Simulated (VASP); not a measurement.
# Be4AlFe (F-43m) in VASP: further runs, part 2 of 2

VASP 6.6.1. The steps go on from the part before.

### 5 Single point, PBEsol, collinear spin, ferromagnetic start

This run uses another cell than the first one, of 9.22 Å³/atom, 1.095 times its volume.

INCAR

```
PREC = Accurate
ENCUT = 520
EDIFF = 1E-7
ISMEAR = -1
SIGMA = 0.1
LREAL = F
LASPH = T
NELM = 150
ALGO = Normal
ISIF = 2
LWAVE = F
LCHARG = F
ISPIN = 2
MAGMOM = 0 0 0 0 0 2.4
LORBIT = 11
LMAXMIX = 4
GGA = PS
NBANDS = 22
```

KPOINTS

```
Automatic mesh
0
Gamma
  7 7 7
```

POSCAR

```
Be4AlFe
1.0
    0.0000000000      3.0245634919      3.0245634919
    3.0245634919      0.0000000000      3.0245634919
    3.0245634919      3.0245634919      0.0000000000
Be Al Fe
4 1 1
Direct
    0.8769080000      0.8769080000      0.3692760000
    0.8769080000      0.3692760000      0.8769080000
    0.3692760000      0.8769080000      0.8769080000
    0.8769080000      0.8769080000      0.8769080000
    0.5000000000      0.5000000000      0.5000000000
    0.2500000000      0.2500000000      0.2500000000
```

Potentials or basis: VASP PAW PBE potentials, release 64 (Be, Al, Fe).

Started as:

```
> cat potpaw_PBE.64/Be/POTCAR potpaw_PBE.64/Al/POTCAR potpaw_PBE.64/Fe/POTCAR > POTCAR
> mpirun -np 1 vasp_std > vasp.out
```

OUTCAR:

```text
PREC = Accurate
   ENCUT = 520
   EDIFF = 1E-7
   ISMEAR = -1
   LREAL = F
   LASPH = T
   NELM = 150
   ISIF = 2
   ISPIN = 2
   LORBIT = 11
   GGA = PS

 ion  position               nearest neighbor table
   1  0.877  0.877  0.369-   2 2.11   3 2.11   4 2.11   4 2.17   2 2.17   3 2.17   6 2.50   6 2.50
                             6 2.50   5 2.51   5 2.51   5 2.51
   2  0.877  0.369  0.877-   1 2.11   3 2.11   4 2.11   1 2.17   4 2.17   3 2.17   6 2.50   6 2.50
                             6 2.50   5 2.51   5 2.51   5 2.51
   3  0.369  0.877  0.877-   1 2.11   2 2.11   4 2.11   4 2.17   1 2.17   2 2.17   6 2.50   6 2.50
                             6 2.50   5 2.51   5 2.51   5 2.51
   4  0.877  0.877  0.877-   1 2.11   2 2.11   3 2.11   1 2.17   2 2.17   3 2.17   6 2.50   6 2.50
                             6 2.50   5 2.51   5 2.51   5 2.51
   5  0.500  0.500  0.500-   1 2.51   2 2.51   3 2.51   2 2.51   3 2.51   4 2.51   1 2.51   3 2.51
                             4 2.51   1 2.51   2 2.51   4 2.51   6 2.62   6 2.62   6 2.62   6 2.62
   6  0.250  0.250  0.250-   2 2.50   3 2.50   4 2.50   1 2.50   1 2.50   4 2.50   2 2.50   3 2.50
                             4 2.50   1 2.50   2 2.50   3 2.50   5 2.62   5 2.62   5 2.62   5 2.62

  LATTYP: Found a face centered cubic cell.
 ALAT       =     6.0491269838

  Lattice vectors:

 A1 = (   0.0000000000,   3.0245634919,   3.0245634919)
 A2 = (   3.0245634919,   0.0000000000,   3.0245634919)
[... 1173 lines left out ...]
  external PRESSURE =     -64.3193761 kB  Pullay stress =       0.0000000 kB

 VOLUME and BASIS-vectors are now :
 -----------------------------------------------------------------------------
  energy-cutoff  :      520.00
  volume of cell :       55.34
      direct lattice vectors                 reciprocal lattice vectors
     0.000000000  3.024563492  3.024563492    -0.165313111  0.165313111  0.165313111
     3.024563492  0.000000000  3.024563492     0.165313111 -0.165313111  0.165313111
     3.024563492  3.024563492  0.000000000     0.165313111  0.165313111 -0.165313111

 POSITION                                       TOTAL-FORCE (eV/Angst)
 -----------------------------------------------------------------------------------
      3.76916      3.76916      5.30453         0.012764      0.012764     -0.012764
      3.76916      5.30453      3.76916         0.012764     -0.012764      0.012764
      5.30453      3.76916      3.76916        -0.012764      0.012764      0.012764
      5.30453      5.30453      5.30453        -0.012764     -0.012764     -0.012764
      3.02456      3.02456      3.02456         0.000000      0.000000      0.000000
      1.51228      1.51228      1.51228         0.000000      0.000000      0.000000
 -----------------------------------------------------------------------------------
    total drift:                               -0.000000     -0.000000     -0.000000

  FREE ENERGIE OF THE ION-ELECTRON SYSTEM (eV)
  ---------------------------------------------------
  free  energy   TOTEN  =       -30.4925331807 eV

  energy  without entropy=      -30.3800385686  energy(sigma->0) =      -30.43628587

 total charge

# of ion       s       p       d       tot
------------------------------------------
    1        0.427   0.786   0.000   1.213
    2        0.427   0.786   0.000   1.213
    3        0.427   0.786   0.000   1.213
    4        0.427   0.786   0.000   1.213
    5        0.361   0.424   0.000   0.785
    6        0.408   0.530   6.384   7.321
--------------------------------------------------
tot          2.475   4.099   6.384  12.958

 magnetization (x)

# of ion       s       p       d       tot
------------------------------------------
    1       -0.001   0.001   0.000  -0.000
    2       -0.001   0.001   0.000  -0.000
    3       -0.001   0.001   0.000  -0.000
    4       -0.001   0.001   0.000  -0.000
    5       -0.003  -0.002   0.000  -0.005
    6        0.003   0.022   0.642   0.667
--------------------------------------------------
tot         -0.005   0.025   0.642   0.662
```

Run time: 2.6 min. Hardware: 1 thread of AMD EPYC 7R13, shared host; peak memory 0.19 GiB.

Results:

```yaml
Free_energy: -30.4925 eV
Pressure: -6.4 GPa
Largest_force: 0.022 eV/Å
Net_moment: 0.69 μB per cell
Site_moments: Be -0.00; Al -0.01; Fe +0.67 μB
Valence_electrons_inside_the_program's_atomic_spheres: Be 1.21; Al 0.79; Fe 7.32
```

Forces on the atoms (eV/Å):
```
Be   0.013  0.013 -0.013
Be   0.013 -0.013  0.013
Be  -0.013  0.013  0.013
Be  -0.013 -0.013 -0.013
Al   0.000  0.000  0.000
Fe   0.000  0.000  0.000
```

Caveat: the PAW data sets were made with another functional, which shifts forces and pressure a little.

### 6 Single point, PBEsol, collinear spin, ferromagnetic start

This run uses another cell than the first one, of 9.49 Å³/atom, 1.126 times its volume.

INCAR

```
SYSTEM = Be4AlFe
PREC = Accurate
ENCUT = 520
EDIFF = 1E-6
ISMEAR = -1
SIGMA = 0.1
LREAL = .False.
LASPH = .True.
NELM = 150
ALGO = Normal
ISIF = 2
LWAVE = .False.
LCHARG = .False.
ISPIN = 2
MAGMOM = 0 0 0 0 0 2.4
LORBIT = 11
LMAXMIX = 4
GGA = PS
NBANDS = 22
```

KPOINTS

```
regular mesh
0
Gamma
  7 7 7
  0 0 0
```

Changes to POSCAR since step 5:

```diff
@@ -2,5 +2,5 @@
 1.0
-    0.0000000000      3.0245634919      3.0245634919
-    3.0245634919      0.0000000000      3.0245634919
-    3.0245634919      3.0245634919      0.0000000000
+    0.0000000000      3.0533705922      3.0533705922
+    3.0533705922      0.0000000000      3.0533705922
+    3.0533705922      3.0533705922      0.0000000000
 Be Al Fe
```

Potentials or basis: VASP PAW PBE potentials, release 64 (Be, Al, Fe).

Started as:

```
> cat potpaw_PBE.64/Be/POTCAR potpaw_PBE.64/Al/POTCAR potpaw_PBE.64/Fe/POTCAR > POTCAR
> mpirun -np 1 vasp_std > vasp.out
```

Wall time 2.3 min (1 thread of AMD EPYC 7R13, shared host); peak memory 0.19 GiB.

The run converged. Its results:

* Free energy: -30.4110 eV
* Pressure: -9.9 GPa
* Largest force: 0.014 eV/Å
* Net moment: 0.74 μB per cell
* Site moments: Be -0.00; Al -0.01; Fe +0.73 μB
* Valence electrons inside the program's atomic spheres: Be 1.18; Al 0.77; Fe 7.27

Forces in eV/Å, atoms in the order of the input:
```
Be   0.008  0.008 -0.008
Be   0.008 -0.008  0.008
Be  -0.008  0.008  0.008
Be  -0.008 -0.008 -0.008
Al   0.000  0.000  0.000
Fe   0.000  0.000  0.000
```

Levels at points of the mesh, in eV from the Fermi level:
Spin up:
```tsv
k point	band 8	band 9	band 10	band 11	band 12	band 13
(0.00, 0.00, 0.00)	0.08	0.08	0.08	2.66	3.17	3.17
```
Spin down:
| k point | band 5 | band 6 | band 7 | band 8 | band 9 | band 10 | band 11 | band 12 | band 13 | band 14 |
| --- | --- | --- | --- | --- | --- | --- | --- | --- | --- | --- |
| (0.00, 0.00, 0.00) | -2.83 | -1.44 | -1.44 | 0.32 | 0.32 | 0.32 | 2.73 | 3.43 | 3.43 | 3.43 |

Caveat: the PAW data sets were made with another functional, which shifts forces and pressure a little.

### 7 Summary

```tsv
cell	gap on the mesh (eV)	pressure (GPa)	moment (μB)	largest force (eV/Å)
a = 4.193 Å, angles 60.0°, 6 atoms	none	2.2	0.46	0.03
a = 4.236 Å, angles 60.0°, 6 atoms	none	-2.4	0.61	0.03
a = 4.277 Å, angles 60.0°, 6 atoms	none	-6.4	0.69	0.02
a = 4.318 Å, angles 60.0°, 6 atoms	none	-9.9	0.74	0.01
```

Alike in all rows: task single point; level PBEsol; potentials or basis VASP PAW PBE potentials, release 64 (Be, Al, Fe); spin collinear, ferromagnetic start; k mesh 7 × 7 × 7; cutoff (eV) 520; smearing fermi-dirac 0.1 eV.

Caveats: the PAW data sets were made with another functional, which shifts forces and pressure a little.

Absolute energies hang on the potentials; compare differences alone.
